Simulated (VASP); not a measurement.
# CaAu5 (F-43m) in VASP: a series of runs

The runs below take CaAu5 through relaxation of the atoms, relaxation of cell and atoms, with PBEsol.

Everything below comes from runs of VASP 6.6.1. Logs are shortened: lines on timing, memory, paths and dates and some standing lists are left out, and cuts for length are marked.

## (1) The cell of the first run

The structure is cubic, space group F-43m (No. 216). The conventional cell has a = 7.642 Å, b = 7.642 Å, c = 7.642 Å, α = 90.00°, β = 90.00°, γ = 90.00°. Within 4.2 Å of Ca (site symmetry -43m) lie 16 Au at 3.17 to 3.31 Å. Au (site symmetry -43m) has 12 Au at 3.17 Å and 4 Ca at 3.31 Å within 4.2 Å. Within 3.6 Å of Au (site symmetry 3m) lie 9 Au at 2.70 to 3.17 Å and 3 Ca at 3.17 Å.

## (2) Relaxation of the atoms, PBEsol (volume scaled by 0.97)

INCAR

```
SYSTEM = CaAu5
PREC     = Accurate       ! precision mode
ENCUT    = 520            ! plane-wave cutoff, eV
EDIFF    = 1E-6           ! SCF threshold, eV
ISMEAR   = 0              ! smearing method
SIGMA    = 0.1            ! smearing width, eV
LREAL    = .False.        ! projectors in reciprocal space
LASPH    = .True.         ! aspherical terms in the spheres
NELM     = 80             ! most SCF steps
ALGO     = Fast           ! electronic algorithm
ISIF     = 2              ! what is computed and relaxed
LWAVE    = .False.        ! write WAVECAR
LCHARG   = .False.        ! write CHGCAR
GGA      = PS             ! functional
IBRION   = 2              ! ionic algorithm
NSW      = 50             ! ionic steps
EDIFFG   = -0.01          ! ionic threshold
```

KPOINTS

```
regular mesh
0
Gamma
  8 8 8
  0 0 0
```

POSCAR

```
CaAu5
1.0
    0.0000000000      3.8210721983      3.8210721983
    3.8210721983      0.0000000000      3.8210721983
    3.8210721983      3.8210721983      0.0000000000
Ca Au
1 5
Direct
    0.0000000000      0.0000000000      0.0000000000
    0.7500000000      0.7500000000      0.7500000000
    0.3753009017      0.8740972949      0.3753009017
    0.3753009017      0.3753009017      0.8740972949
    0.3753009017      0.3753009017      0.3753009017
    0.8740972949      0.3753009017      0.3753009017
```

Potentials or basis: VASP PAW PBE potentials, release 64 (Ca_sv, Au).

Run with:

```console
cat potpaw_PBE.64/Ca_sv/POTCAR potpaw_PBE.64/Au/POTCAR > POTCAR
mpirun -np 1 vasp_std > vasp.out
```

OUTCAR:

```text
SYSTEM = CaAu5
   PREC = Accurate
   ENCUT = 520
   EDIFF = 1E-6
   ISMEAR = 0
   LREAL = .False.
   LASPH = .True.
   NELM = 80
   ISIF = 2
   GGA = PS
   IBRION = 2
   NSW = 50
   EDIFFG = -0.01

 ion  position               nearest neighbor table
   1  0.000  0.000  0.000-   3 3.17   4 3.17   6 3.17   3 3.17   5 3.17   6 3.17   4 3.17   5 3.17
                             6 3.17   3 3.17   4 3.17   5 3.17   2 3.31   2 3.31   2 3.31   2 3.31
   2  0.750  0.750  0.750-   3 3.17   6 3.17   5 3.17   4 3.17   5 3.17   6 3.17   3 3.17   5 3.17
                             6 3.17   3 3.17   4 3.17   4 3.17   1 3.31   1 3.31   1 3.31   1 3.31
   3  0.375  0.874  0.375-   4 2.70   5 2.70   6 2.70   4 2.71   5 2.71   6 2.71   2 3.17   2 3.17
                             2 3.17   1 3.17   1 3.17   1 3.17
   4  0.375  0.375  0.874-   3 2.70   5 2.70   6 2.70   5 2.71   3 2.71   6 2.71   2 3.17   2 3.17
                             2 3.17   1 3.17   1 3.17   1 3.17
   5  0.375  0.375  0.375-   3 2.70   4 2.70   6 2.70   4 2.71   3 2.71   6 2.71   2 3.17   2 3.17
                             2 3.17   1 3.17   1 3.17   1 3.17
   6  0.874  0.375  0.375-   3 2.70   4 2.70   5 2.70   5 2.71   4 2.71   3 2.71   2 3.17   2 3.17
                             2 3.17   1 3.17   1 3.17   1 3.17

  LATTYP: Found a face centered cubic cell.
 ALAT       =     7.6421443966

  Lattice vectors:

 A1 = (   0.0000000000,   3.8210721983,   3.8210721983)
 A2 = (   3.8210721983,   0.0000000000,   3.8210721983)
 A3 = (   3.8210721983,   3.8210721983,   0.0000000000)

Analysis of symmetry for initial positions (statically):
=====================================================================
 Subroutine PRICEL returns:
 Original cell was already a primitive cell.

 Routine SETGRP: Setting up the symmetry group for a
 face centered cubic supercell.

 Subroutine GETGRP returns: Found 24 space group operations
 (whereof 24 operations were pure point group operations)
 out of a pool of 48 trial point group operations.

The static configuration has the point symmetry T_d .

Analysis of symmetry for dynamics (positions and initial velocities):
=====================================================================
 Subroutine PRICEL returns:
 Original cell was already a primitive cell.

 Routine SETGRP: Setting up the symmetry group for a
 face centered cubic supercell.

 Subroutine GETGRP returns: Found 24 space group operations
 (whereof 24 operations were pure point group operations)
 out of a pool of 48 trial point group operations.

The dynamic configuration has the point symmetry T_d .

 Subroutine INISYM returns: Found 24 space group operations
 (whereof 24 operations are pure point group operations),
 and found     1 'primitive' translations

----------------------------------------------------------------------------------------

                                     Primitive cell

  volume of cell :     111.5798

  direct lattice vectors                    reciprocal lattice vectors
     0.000000000  3.821072198  3.821072198    -0.130853324  0.130853324  0.130853324
     3.821072198  0.000000000  3.821072198     0.130853324 -0.130853324  0.130853324
     3.821072198  3.821072198  0.000000000     0.130853324  0.130853324 -0.130853324

  length of vectors
     5.403812126  5.403812126  5.403812126     0.226644606  0.226644606  0.226644606

  position of ions in fractional coordinates (direct lattice)
     0.000000000  0.000000000  0.000000000
     0.750000000  0.750000000  0.750000000
     0.375300902  0.874097295  0.375300902
     0.375300902  0.375300902  0.874097295
     0.375300902  0.375300902  0.375300902
     0.874097295  0.375300902  0.375300902

  ion indices of the primitive-cell ions
   primitive index   ion index
                 1           1
                 2           2
                 3           3
                 4           4
                 5           5
                 6           6

----------------------------------------------------------------------------------------

 KPOINTS: regular mesh

Automatic generation of k-mesh.
 Grid dimensions read from file:
 generate k-points for:    8    8    8

 Generating k-lattice:

  Cartesian coordinates                     Fractional coordinates (reciprocal lattice)
    -0.016356666  0.016356666  0.016356666     0.125000000  0.000000000  0.000000000
     0.016356666 -0.016356666  0.016356666     0.000000000  0.125000000  0.000000000
     0.016356666  0.016356666 -0.016356666     0.000000000  0.000000000  0.125000000

  Length of vectors
     0.028330576  0.028330576  0.028330576

  Shift w.r.t. Gamma in fractional coordinates (k-lattice)
     0.000000000  0.000000000  0.000000000

 Subroutine IBZKPT returns following result:
 ===========================================

 Found     29 irreducible k-points:

 Following reciprocal coordinates:
            Coordinates               Weight
  0.000000  0.000000  0.000000      1.000000
  0.125000  0.000000  0.000000      8.000000
  0.250000  0.000000  0.000000      8.000000
  0.375000  0.000000  0.000000      8.000000
  0.500000  0.000000  0.000000      4.000000
  0.125000  0.125000  0.000000      6.000000
[... 16 lines left out ...]
  0.500000  0.250000  0.125000     48.000000
 -0.375000  0.250000  0.125000     24.000000
 [... further k-points ...]
   k-points           NKPTS =     29   k-points in BZ     NKDIM =     29   number of bands    NBANDS=     39
   number of dos      NEDOS =    301   number of ions     NIONS =      6
   total plane-waves  NPLWV =  64000
   dimension x,y,z NGX =    40 NGY =   40 NGZ =   40
   dimension x,y,z NGXF=    80 NGYF=   80 NGZF=   80
   ions per type =               1   5
   NGX,Y,Z   is equivalent  to a cutoff of  12.31, 12.31, 12.31 a.u.
   NGXF,Y,Z  is equivalent  to a cutoff of  24.61, 24.61, 24.61 a.u.
 SYSTEM =  CaAu5
   PREC   = accura    normal or accurate (medium, high low for compatibility)
   ISTART =      0    job   : 0-new  1-cont  2-samecut
   ICHARG =      2    charge: 1-file 2-atom 10-const
   ISPIN  =      1    spin polarized calculation?
   LNONCOLLINEAR =      F non collinear calculations
   LSORBIT =      F    spin-orbit coupling
   LASPH  =      T    aspherical Exc in radial PAW
   ENCUT  =  520.0 eV  38.22 Ry    6.18 a.u.  10.05 10.05 10.05*2*pi/ulx,y,z
   NELM   =     80;   NELMIN=  2; NELMDL= -5     # of ELM steps
   EDIFF  = 0.1E-05   stopping-criterion for ELM
   LREAL  =      F    real-space projection
   EDIFFG = -.1E-01   stopping-criterion for IOM
   NSW    =     50    number of steps for IOM
   IBRION =      2    ionic relax: 0-MD 1-quasi-New 2-CG
   NFREE  =      1    steps in history (QN), initial steepest desc. (CG)
   ISIF   =      2    stress and relaxation
   ISYM   =      2    0-nonsym 1-usesym 2-fastsym
   POTIM  = 0.5000    time-step for ionic-motion
   TEBEG  =    0.0;   TEEND  =   0.0 temperature during run
   PSTRESS=    0.0 pullay stress
   NELECT =      65.0000    total number of electrons
   NUPDOWN=      -1.0000    fix difference up-down
   EMIN   =  10.00;   EMAX   =-10.00  energy-range for DOS
   EFERMI =   0.00;   METHOD = LEGACY
   ISMEAR =     0;   SIGMA  =   0.10  broadening in eV -4-tet -1-fermi 0-gaus
   EFERMI_NEDOS =   21; number of points for ismear=-14 and -15
   IALGO  =     68    algorithm
   IMIX   =      4    mixing-type and parameters
     AMIX     =   0.40;   BMIX     =  1.00
     AMIX_MAG =   1.60;   BMIX_MAG =  1.00
  volume/ion in A,a.u.               =      18.60       125.50
  Fermi-wavevector in a.u.,A,eV,Ry     =   1.367259  2.583744 25.434683  1.869396
  Thomas-Fermi vector in A             =   2.493327
   LORBIT       =      0    0 simple, 1 ext, 2 COOP (PROOUT), +10 PAW based schemes
   GGA     = PS    functional components
   LHFCALC =     F    Hartree Fock is set to
   AEXX    =    0.0000 exact exchange contribution
   IVDW    =     0    specifies the selected vdW correction
   LEPSILON=     F    determine dielectric tensor
   LRPA    =     F    only Hartree local field effects (RPA)
 conjugate gradient relaxation of ions
 non-spin polarized calculation
 RMM-DIIS sequential band-by-band and
 Gauss-broadening in eV      SIGMA  =   0.10
  energy-cutoff  :      520.00
  volume of cell :      111.58
 maximum number of plane-waves:      3028
   NGX = 21   NGY = 21   NGZ = 21

 number of electron      65.0000002 magnetization

 Free energy of the ion-electron system (eV)
  ---------------------------------------------------
  ext. energy  EPLUGINS =         0.00000000
  ---------------------------------------------------
  free energy    TOTEN  =       -24.13397082 eV

  energy without entropy =      -24.12514964  energy(sigma->0) =      -24.12956023

 E-fermi :   8.2418     XC(G=0): -12.0575

 val. band max:        8.2138461837   @ k =   0.5000   0.2500   0.0000
 cond. band min:       8.2563903465   @ k =   0.0000   0.0000   0.0000
 fundamental gap:      0.0425441628
 Fermi energy:         8.2418477540

 k-point     1 :       0.0000    0.0000    0.0000
  band No.  band energies     occupation
      1     -32.5629      2.00000
      2     -13.6947      2.00000
      3     -13.6947      2.00000
      4     -13.6947      2.00000
      5      -1.7605      2.00000
      6       0.4811      2.00000
[... 31 lines left out ...]
     38      12.0304      0.00000
     39      12.0305      0.00000

 k-point     2 :       0.1250    0.0000    0.0000
  band No.  band energies     occupation
      1     -32.5628      2.00000
      2     -13.6960      2.00000
      3     -13.6947      2.00000
      4     -13.6947      2.00000
      5      -1.6217      2.00000
      6       0.5833      2.00000
[... 31 lines left out ...]
     38      12.1650      0.00000
     39      12.3088      0.00000

 k-point     3 :       0.2500    0.0000    0.0000
  band No.  band energies     occupation
      1     -32.5627      2.00000
      2     -13.6989      2.00000
      3     -13.6944      2.00000
      4     -13.6944      2.00000
      5      -1.2447      2.00000
      6       0.8472      2.00000
[... 31 lines left out ...]
     38      12.2639      0.00000
     39      12.4874      0.00000

 k-point     4 :       0.3750    0.0000    0.0000
  band No.  band energies     occupation
      1     -32.5626      2.00000
      2     -13.7018      2.00000
      3     -13.6942      2.00000
      4     -13.6942      2.00000
      5      -0.7856      2.00000
      6       1.1390      2.00000
[... 31 lines left out ...]
     38      11.9348      0.00000
     39      11.9349      0.00000
[... 754 lines left out ...]
     38      11.8951      0.00000
     39      12.3048      0.00000

 k-point    23 :       0.5000    0.2500    0.1250
  band No.  band energies     occupation
      1     -32.5625      2.00000
      2     -13.7006      2.00000
      3     -13.6961      2.00000
      4     -13.6945      2.00000
      5      -0.4365      2.00000
      6       1.1852      2.00000
[... 31 lines left out ...]
     38      11.7972      0.00000
     39      12.0201      0.00000

 k-point    24 :      -0.3750    0.2500    0.1250
  band No.  band energies     occupation
      1     -32.5625      2.00000
      2     -13.7012      2.00000
      3     -13.6962      2.00000
      4     -13.6946      2.00000
      5      -0.1912      2.00000
      6       1.3528      2.00000
[... 31 lines left out ...]
     38      11.6604      0.00000
     39      11.8059      0.00000

 [... further k-points ...]

------------------------ aborting loop because EDIFF is reached ----------------------------------------

  FORCE on cell =-STRESS in cart. coord.  units (eV):
  Direction    XX          YY          ZZ          XY          YZ          ZX
  --------------------------------------------------------------------------------------
  -------------------------------------------------------------------------------------
  Total        2.7011533      2.7011533      2.7011533     -0.0000000      0.0000000     -0.0000000
  in kB       38.7859189     38.7859189     38.7859189     -0.0000000      0.0000000     -0.0000000
  external PRESSURE =      38.7859189 kB  Pullay stress =       0.0000000 kB

 VOLUME and BASIS-vectors are now :
 -----------------------------------------------------------------------------
  energy-cutoff  :      520.00
  volume of cell :      111.58
      direct lattice vectors                 reciprocal lattice vectors
     0.000000000  3.821072198  3.821072198    -0.130853324  0.130853324  0.130853324
     3.821072198  0.000000000  3.821072198     0.130853324 -0.130853324  0.130853324
     3.821072198  3.821072198  0.000000000     0.130853324  0.130853324 -0.130853324

 POSITION                                       TOTAL-FORCE (eV/Angst)
 -----------------------------------------------------------------------------------
      0.00000      0.00000      0.00000         0.000000      0.000000     -0.000000
      5.73161      5.73161      5.73161         0.000000      0.000000      0.000000
      4.77404      2.86810      4.77404        -0.000627      0.000627     -0.000627
      4.77404      4.77404      2.86810        -0.000627     -0.000627      0.000627
      2.86810      2.86810      2.86810         0.000627      0.000627      0.000627
      2.86810      4.77404      4.77404         0.000627     -0.000627     -0.000627
 -----------------------------------------------------------------------------------
    total drift:                               -0.000000     -0.000000      0.000000

  FREE ENERGIE OF THE ION-ELECTRON SYSTEM (eV)
  ---------------------------------------------------
  free  energy   TOTEN  =       -24.1339708203 eV

  energy  without entropy=      -24.1251496419  energy(sigma->0) =      -24.12956023

 reached required accuracy - stopping structural energy minimisation
```

Run time: 5.8 min. Hardware: 1 thread of Intel Xeon 8259CL, shared host; peak memory 0.3 GiB.

Results:

- Free energy: -24.1340 eV
- Pressure after relaxing: 3.9 GPa

Final structure:
```xyz
6
Lattice="0.0000 3.8211 3.8211 3.8211 0.0000 3.8211 3.8211 3.8211 0.0000" Properties=species:S:1:pos:R:3 pbc="T T T"
Ca    0.0000    0.0000    0.0000
Au    5.7316    5.7316    5.7316
Au    4.7740    2.8681    4.7740
Au    4.7740    4.7740    2.8681
Au    2.8681    2.8681    2.8681
Au    2.8681    4.7740    4.7740
```

Caveat: the relaxation stopped at its first step, so nothing moved; the PAW data sets were made with another functional, which shifts forces and pressure a little; spin-orbit coupling is left out, which moves the levels of the heavy elements.

(Part 1 of 2 ends here.)
